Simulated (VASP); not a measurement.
# GdCu5 (P6/mmm) in VASP: further runs

One crystal, GdCu5, is run at these levels: PBE; tasks: single point.

Everything below comes from runs of VASP 6.6.1. Logs are shortened: lines on timing, memory, paths and dates and some standing lists are left out, and cuts for length are marked.

## (1) The structure

It takes space group P6/mmm (No. 191, hexagonal). The conventional cell has a = 4.965 Å, b = 4.965 Å, c = 4.074 Å, α = 90.00°, β = 90.00°, γ = 120.00°. Cu (site symmetry -6m2) has 6 Cu at 2.49 Å as nearest neighbours. Cu (site symmetry mmm) has 8 Cu at 2.48 to 2.49 Å as nearest neighbours. Gd (site symmetry 6/mmm) has 18 Cu at 2.87 to 3.21 Å as nearest neighbours.

## (2) Single point, PBE, collinear spin, typed start

Input file INCAR:

```
SYSTEM = GdCu5
PREC = Accurate
ENCUT = 520
EDIFF = 1E-6
ISMEAR = -1
SIGMA = 0.1
LREAL = .False.
LASPH = .True.
NELM = 150
ALGO = Normal
ISIF = 2
LWAVE = .False.
LCHARG = .True.
ISPIN = 2
MAGMOM = 0 0 0 0 0 7
LORBIT = 11
LMAXMIX = 6
GGA = PE
LELF = .True.
LVHAR = .True.
NBANDS = 50
```

Input file KPOINTS:

```
Automatic mesh
0
Gamma
  4 4 5
  0 0 0
```

Input file POSCAR:

```
GdCu5
1.0
    4.9649865900      0.0000000000      0.0000000000
   -2.4824932900      4.2998089900      0.0000000000
    0.0000000000      0.0000000000      4.0735053400
Cu Gd
5 1
Direct
    0.3333000000      0.6667000000      0.0000000000
    0.6666000000      0.3333000000      0.0000000000
    0.5000000000      0.0000000000      0.5000000000
    0.5000000000      0.5000000000      0.5000000000
    0.0000000000      0.5000000000      0.5000000000
    0.0000000000      0.0000000000      0.0000000000
```

Potentials or basis: VASP PAW PBE potentials, release 64 (Cu, Gd).

The run is started by

```console
$ cat potpaw_PBE.64/Cu/POTCAR potpaw_PBE.64/Gd/POTCAR > POTCAR
$ mpirun -np 1 vasp_std > vasp.out
```

OUTCAR:

```text
SYSTEM = GdCu5
   PREC = Accurate
   ENCUT = 520
   EDIFF = 1E-6
   ISMEAR = -1
   LREAL = .False.
   LASPH = .True.
   NELM = 150
   ISIF = 2
   ISPIN = 2
   LORBIT = 11
   GGA = PE

 ion  position               nearest neighbor table
   1  0.333  0.667  0.000-   5 2.49   5 2.49   3 2.49   3 2.49   4 2.49   4 2.49   6 2.87   6 2.87
                             6 2.87
   2  0.667  0.333  0.000-   4 2.49   4 2.49   3 2.49   3 2.49   5 2.49   5 2.49   6 2.87   6 2.87
                             6 2.87
   3  0.500  0.000  0.500-   4 2.48   4 2.48   5 2.48   5 2.48   2 2.49   2 2.49   1 2.49   1 2.49

   4  0.500  0.500  0.500-   5 2.48   5 2.48   3 2.48   3 2.48   2 2.49   2 2.49   1 2.49   1 2.49

   5  0.000  0.500  0.500-   4 2.48   4 2.48   3 2.48   3 2.48   1 2.49   1 2.49   2 2.49   2 2.49

   6  0.000  0.000  0.000-   1 2.87   2 2.87   2 2.87   1 2.87   1 2.87   2 2.87

  LATTYP: Found a hexagonal cell.
 ALAT       =     4.9649865900
 C/A-ratio  =     0.8204463932

  Lattice vectors:

 A1 = (   4.9649865900,   0.0000000000,   0.0000000000)
 A2 = (  -2.4824932900,   4.2998089900,   0.0000000000)
 A3 = (   0.0000000000,   0.0000000000,   4.0735053400)

Analysis of symmetry for initial positions (statically):
=====================================================================
 Subroutine PRICEL returns:
 Original cell was already a primitive cell.

 Routine SETGRP: Setting up the symmetry group for a
 hexagonal supercell.

 Subroutine GETGRP returns: Found  4 space group operations
 (whereof  4 operations were pure point group operations)
 out of a pool of 24 trial point group operations.

The static configuration has the point symmetry C_2v.

Analysis of symmetry for dynamics (positions and initial velocities):
=====================================================================
 Subroutine PRICEL returns:
 Original cell was already a primitive cell.

 Routine SETGRP: Setting up the symmetry group for a
 hexagonal supercell.

 Subroutine GETGRP returns: Found  4 space group operations
 (whereof  4 operations were pure point group operations)
 out of a pool of 24 trial point group operations.

The dynamic configuration has the point symmetry C_2v.

Analysis of structural, dynamic, and magnetic symmetry:
=====================================================================
 Subroutine PRICEL returns:
 Original cell was already a primitive cell.

 Routine SETGRP: Setting up the symmetry group for a
 hexagonal supercell.

 Subroutine GETGRP returns: Found  4 space group operations
 (whereof  4 operations were pure point group operations)
 out of a pool of 24 trial point group operations.

The overall configuration has the point symmetry C_2v.

 Subroutine INISYM returns: Found  4 space group operations
 (whereof  4 operations are pure point group operations),
 and found     1 'primitive' translations

----------------------------------------------------------------------------------------

                                     Primitive cell

  volume of cell :      86.9632

  direct lattice vectors                    reciprocal lattice vectors
     4.964986590  0.000000000  0.000000000     0.201410413  0.116284235  0.000000000
    -2.482493290  4.299808990  0.000000000     0.000000000  0.232568470  0.000000000
     0.000000000  0.000000000  4.073505340     0.000000000  0.000000000  0.245488815

  length of vectors
     4.964986590  4.964990462  4.073505340     0.232568652  0.232568470  0.245488815

  position of ions in fractional coordinates (direct lattice)
     0.333300000  0.666700000  0.000000000
     0.666600000  0.333300000  0.000000000
     0.500000000  0.000000000  0.500000000
     0.500000000  0.500000000  0.500000000
     0.000000000  0.500000000  0.500000000
     0.000000000  0.000000000  0.000000000

[... 38 lines left out ...]
  0.250000  0.000000  0.000000      4.000000
  0.000000  0.250000  0.000000      2.000000
  0.500000  0.000000  0.000000      2.000000
  0.000000  0.500000  0.000000      1.000000
  0.250000  0.250000  0.000000      4.000000
[... 13 lines left out ...]
  0.250000  0.250000  0.400000      8.000000
  0.500000  0.250000  0.400000      4.000000
   k-points           NKPTS =     21   k-points in BZ     NKDIM =     21   number of bands    NBANDS=     50
   number of dos      NEDOS =    301   number of ions     NIONS =      6
   total plane-waves  NPLWV =  48000
   dimension x,y,z NGX =    40 NGY =   40 NGZ =   30
   dimension x,y,z NGXF=    80 NGYF=   80 NGZF=   60
   ions per type =               5   1
   NGX,Y,Z   is equivalent  to a cutoff of  13.39, 13.39, 12.24 a.u.
   NGXF,Y,Z  is equivalent  to a cutoff of  26.79, 26.79, 24.49 a.u.
 SYSTEM =  GdCu5
   PREC   = accura    normal or accurate (medium, high low for compatibility)
   ISTART =      0    job   : 0-new  1-cont  2-samecut
   ICHARG =      2    charge: 1-file 2-atom 10-const
   ISPIN  =      2    spin polarized calculation?
   LNONCOLLINEAR =      F non collinear calculations
   LSORBIT =      F    spin-orbit coupling
   LASPH  =      T    aspherical Exc in radial PAW
   ENCUT  =  520.0 eV  38.22 Ry    6.18 a.u.   9.23  9.23  7.57*2*pi/ulx,y,z
   NELM   =    150;   NELMIN=  2; NELMDL= -5     # of ELM steps
   EDIFF  = 0.1E-05   stopping-criterion for ELM
   LREAL  =      F    real-space projection
   EDIFFG = 0.1E-04   stopping-criterion for IOM
   NSW    =      0    number of steps for IOM
   IBRION =     -1    ionic relax: 0-MD 1-quasi-New 2-CG
   NFREE  =      0    steps in history (QN), initial steepest desc. (CG)
   ISIF   =      2    stress and relaxation
   ISYM   =      2    0-nonsym 1-usesym 2-fastsym
   POTIM  = 0.5000    time-step for ionic-motion
   TEBEG  =    0.0;   TEEND  =   0.0 temperature during run
   PSTRESS=    0.0 pullay stress
   NELECT =      73.0000    total number of electrons
   NUPDOWN=      -1.0000    fix difference up-down
   EMIN   =  10.00;   EMAX   =-10.00  energy-range for DOS
   EFERMI =   0.00;   METHOD = LEGACY
   ISMEAR =    -1;   SIGMA  =   0.10  broadening in eV -4-tet -1-fermi 0-gaus
   EFERMI_NEDOS =   21; number of points for ismear=-14 and -15
   IALGO  =     38    algorithm
   IMIX   =      4    mixing-type and parameters
     AMIX     =   0.40;   BMIX     =  1.00
     AMIX_MAG =   1.60;   BMIX_MAG =  1.00
  volume/ion in A,a.u.               =      14.49        97.81
  Fermi-wavevector in a.u.,A,eV,Ry     =   1.544320  2.918341 32.448861  2.384924
  Thomas-Fermi vector in A             =   2.649858
   LORBIT       =     11    0 simple, 1 ext, 2 COOP (PROOUT), +10 PAW based schemes
   GGA     = PE    functional components
   LHFCALC =     F    Hartree Fock is set to
   AEXX    =    0.0000 exact exchange contribution
   IVDW    =     0    specifies the selected vdW correction
   LEPSILON=     F    determine dielectric tensor
   LRPA    =     F    only Hartree local field effects (RPA)
 spin polarized calculation
  energy-cutoff  :      520.00
  volume of cell :       86.96
 maximum number of plane-waves:      2355
 NGX is ok and might be reduce to    40
   NGX = 19   NGY = 19   NGZ = 15

 number of electron      72.9999976 magnetization       7.5032881

 Free energy of the ion-electron system (eV)
  ---------------------------------------------------
  ext. energy  EPLUGINS =         0.00000000
  ---------------------------------------------------
  free energy    TOTEN  =       -31.32539528 eV

  energy without entropy =      -31.18161918  energy(sigma->0) =      -31.25350723

 E-fermi :   6.4702     XC(G=0): -12.0794

 val. band max:        6.4278661543   @ k =   0.2500   0.0000   0.4000
 cond. band min:       6.4728357472   @ k =   0.5000   0.0000   0.2000
 fundamental gap:      0.0449695929
 Fermi energy:         6.4702431175

 spin component 1

 k-point     1 :       0.0000    0.0000    0.0000
  band No.  band energies     occupation
      1     -38.5250      1.00000
      2     -15.9484      1.00000
      3     -15.9484      1.00000
      4     -15.8951      1.00000
      5      -2.1357      1.00000
      6       1.3660      1.00000
[... 1060 lines left out ...]
     47      11.3328      0.00000
     48      13.5115      0.00000
 Fermi energy:         6.4702431175

 spin component 2

 k-point     1 :       0.0000    0.0000    0.0000
  band No.  band energies     occupation
      1     -35.3598      1.00000
      2     -13.7263      1.00000
      3     -13.7262      1.00000
      4     -13.6530      1.00000
      5      -2.0019      1.00000
      6       1.4399      1.00000
[... 1060 lines left out ...]
     47      12.2604      0.00000
     48      13.9619      0.00000
 [bands above 48 left out]

------------------------ aborting loop because EDIFF is reached ----------------------------------------

  FORCE on cell =-STRESS in cart. coord.  units (eV):
  Direction    XX          YY          ZZ          XY          YZ          ZX
  --------------------------------------------------------------------------------------
  -------------------------------------------------------------------------------------
  Total        3.6181770      3.6171172      2.9852039      0.0000000      0.0000000      0.0000000
  in kB       66.6599311     66.6404059     54.9982731      0.0000001      0.0000000      0.0000000
  external PRESSURE =      62.7662034 kB  Pullay stress =       0.0000000 kB

 VOLUME and BASIS-vectors are now :
 -----------------------------------------------------------------------------
  energy-cutoff  :      520.00
  volume of cell :       86.96
      direct lattice vectors                 reciprocal lattice vectors
     4.964986590  0.000000000  0.000000000     0.201410413  0.116284235  0.000000000
    -2.482493290  4.299808990  0.000000000     0.000000000  0.232568470  0.000000000
     0.000000000  0.000000000  4.073505340     0.000000000  0.000000000  0.245488815

 POSITION                                       TOTAL-FORCE (eV/Angst)
 -----------------------------------------------------------------------------------
     -0.00025      2.86668      0.00000         0.001414     -0.000763      0.000000
      2.48225      1.43313      0.00000         0.001414      0.000763      0.000000
      2.48249      0.00000      2.03675        -0.000088      0.000000      0.000000
      1.24125      2.14990      2.03675        -0.000609      0.000300      0.000000
     -1.24125      2.14990      2.03675        -0.000609     -0.000300      0.000000
      0.00000      0.00000      0.00000        -0.001524      0.000000      0.000000
 -----------------------------------------------------------------------------------
    total drift:                                0.000011     -0.000000     -0.000000

  FREE ENERGIE OF THE ION-ELECTRON SYSTEM (eV)
  ---------------------------------------------------
  free  energy   TOTEN  =       -31.3253952815 eV

  energy  without entropy=      -31.1816191816  energy(sigma->0) =      -31.25350723

 total charge

# of ion       s       p       d       f       tot
--------------------------------------------------
    1        0.518   0.394   9.142   0.000  10.054
    2        0.518   0.394   9.142   0.000  10.054
    3        0.487   0.403   9.144   0.000  10.034
    4        0.487   0.403   9.144   0.000  10.034
    5        0.487   0.403   9.144   0.000  10.034
    6        2.048   5.613   0.532   7.007  15.200
--------------------------------------------------
tot          4.546   7.609  46.248   7.007  65.410

 magnetization (x)

# of ion       s       p       d       f       tot
--------------------------------------------------
    1        0.001   0.016   0.015   0.000   0.032
    2        0.001   0.016   0.015   0.000   0.032
    3        0.001   0.011   0.034   0.000   0.046
    4        0.001   0.011   0.034   0.000   0.046
    5        0.001   0.011   0.034   0.000   0.046
    6       -0.000  -0.072   0.126   6.799   6.852
--------------------------------------------------
tot          0.005  -0.009   0.259   6.799   7.053
```

Run time: 11 min. Hardware: 1 thread of Intel Xeon Platinum 8488C (Sapphire Rapids), shared host; peak memory 0.35 GiB.

Results:

```
Free energy                                           : -31.3254 eV
Pressure                                              : 6.3 GPa
Band gap on the k mesh                                : none (metal or under the smearing width)
Net moment                                            : 7.50 μB per cell
Site moments                                          : Cu +0.03, +0.05; Gd +6.85 μB
Valence electrons inside the program's atomic spheres : Cu 10.05, 10.03; Gd 15.20
```

Caveat: the k mesh is coarse (spacing up to 0.37 Å⁻¹), so the values aren't converged; spin-orbit coupling is left out, which moves the levels of the heavy elements; without U or exact exchange the f levels are misplaced, which can shift volumes. The state reached can hang on the start; a lower one may exist.

## (3) Single point, PBE, collinear spin, typed start

Input file INCAR:

```
ALGO = Normal
EDIFF = 1E-7
ENCUT = 520
GGA = PE
ISIF = 2
ISMEAR = -1
ISPIN = 2
LASPH = T
LCHARG = F
LMAXMIX = 6
LORBIT = 11
LREAL = F
LWAVE = F
MAGMOM = 0 0 0 0 0 7
NBANDS = 50
NELM = 150
PREC = Accurate
SIGMA = 0.1
```

Input file KPOINTS:

```
k-points
0
Gamma
  4 4 5
```

POSCAR is that of step 2.

Potentials or basis: VASP PAW PBE potentials, release 64 (Cu, Gd).

The run is started by

```console
$ cat potpaw_PBE.64/Cu/POTCAR potpaw_PBE.64/Gd/POTCAR > POTCAR
$ mpirun -np 1 vasp_std > vasp.out
```

Run time: 11 min. Hardware: 1 thread of Intel Xeon Platinum 8488C (Sapphire Rapids), shared host; peak memory 0.34 GiB.

It converged, with:

* Free energy: -31.3254 eV
* Pressure: 6.4 GPa
* Band gap on the k mesh: none (metal or under the smearing width)
* Net moment: 7.50 μB per cell
* Site moments: Cu +0.03, +0.05; Gd +6.85 μB
* Valence electrons inside the program's atomic spheres: Cu 10.05, 10.03; Gd 15.20

Stress tensor (GPa, compression positive):
```
6.79 0.00 0.00
0.00 6.79 0.00
0.00 0.00 5.62
```

Levels at points of the mesh, in eV from the Fermi level:
Spin up:
| k point | band 38 | band 39 | band 40 | band 41 | band 42 | band 43 |
| --- | --- | --- | --- | --- | --- | --- |
| (0.00, 0.00, 0.00) | -0.26 | -0.12 | -0.12 | 0.39 | 0.71 | 1.66 |
| (0.50, 0.00, 0.00) | -1.78 | -1.01 | 0.06 | 0.71 | 1.49 | 1.96 |
| (0.00, 0.50, 0.00) | -1.78 | -1.01 | 0.06 | 0.71 | 1.49 | 1.96 |
Spin down:
| k point | band 29 | band 30 | band 31 | band 32 | band 33 | band 34 | band 35 | band 36 |
| --- | --- | --- | --- | --- | --- | --- | --- | --- |
| (0.00, 0.00, 0.00) | -1.75 | -1.66 | -0.63 | 0.07 | 0.17 | 0.17 | 0.59 | 0.59 |
| (0.50, 0.00, 0.00) | -2.41 | -2.36 | -1.75 | -0.68 | 0.16 | 0.72 | 0.74 | 0.77 |
| (0.00, 0.50, 0.00) | -2.41 | -2.36 | -1.75 | -0.68 | 0.16 | 0.72 | 0.74 | 0.77 |

Caveat: the k mesh is coarse (spacing up to 0.37 Å⁻¹), so the values aren't converged; spin-orbit coupling is left out, which moves the levels of the heavy elements; without U or exact exchange the f levels are misplaced, which can shift volumes. The state reached can hang on the start; a lower one may exist.
